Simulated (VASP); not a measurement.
# HfZrCN under changes of volume

One of the cells (12.701 Å³/atom); the others are scaled copies at fixed shape and fractional positions:

```
CELL_PARAMETERS angstrom
1.64845 0.95173 5.39713
-1.64845 0.95173 5.39713
0.00000 -1.90347 5.39713
ATOMIC_POSITIONS crystal
Hf 0.00096 0.00096 0.00096
Zr 0.49870 0.49870 0.49870
N 0.25240 0.25240 0.25240
C 0.74794 0.74794 0.74794
```

The cell comes from a database or a generator and needn't be the stable form of this composition.

| Item | Value |
| --- | --- |
| Program | VASP 6.6.1 |
| Functional | PBEsol |
| Potentials or basis | VASP PAW PBE potentials, release 64 (Hf_pv, Zr_sv, N, C) |
| Cutoff | 520 eV |
| k mesh | 9 × 9 × 9 |
| Occupations | fermi-dirac, width 0.05 eV |
| Spin | no spin polarisation |

```tsv
volume (Å³/atom)	energy over the lowest point (meV/atom)	pressure (GPa)	largest force (eV/Å)
11.705	8.03	8.1	0.256
11.954	0.00	2.1	0.185
12.203	?	?	?
12.701	25.32	-12.4	0.100
12.950	47.54	-16.3	0.081
13.199	75.50	-19.8	0.114
```

What does the run at 12.203 Å³/atom give?

Energy over the lowest point 0.79 meV/atom; pressure -3.2 GPa; largest force 0.140 eV/Å.

Worked out: A Birch-Murnaghan fit of order 3 (a polynomial in V^(-2/3)) to the other rows has its minimum at 12.05 Å³/atom with B0 = V·E''(V) = 263 GPa and B' = 4.2 at fixed shape and positions, which overstates the stiffness. It gives 0.79 meV/atom at 12.203 Å³/atom, against the run's 0.79, and -dE/dV = -3.1 GPa, against -3.2.

Energies are extrapolated to zero smearing.

Caveats: the PAW data sets were made with another functional, which shifts forces and pressure a little.

Cost: 6 timed runs behind this (PBEsol equation of state; inputs of 4 atoms) needed 93 s to 2.1 min of wall time each (median 1.8 min), on one MPI rank of Intel Xeon 6975P-C (Granite Rapids). Launch command: `mpirun -np 1 vasp_std > vasp.out`. The hosts were shared with other jobs.
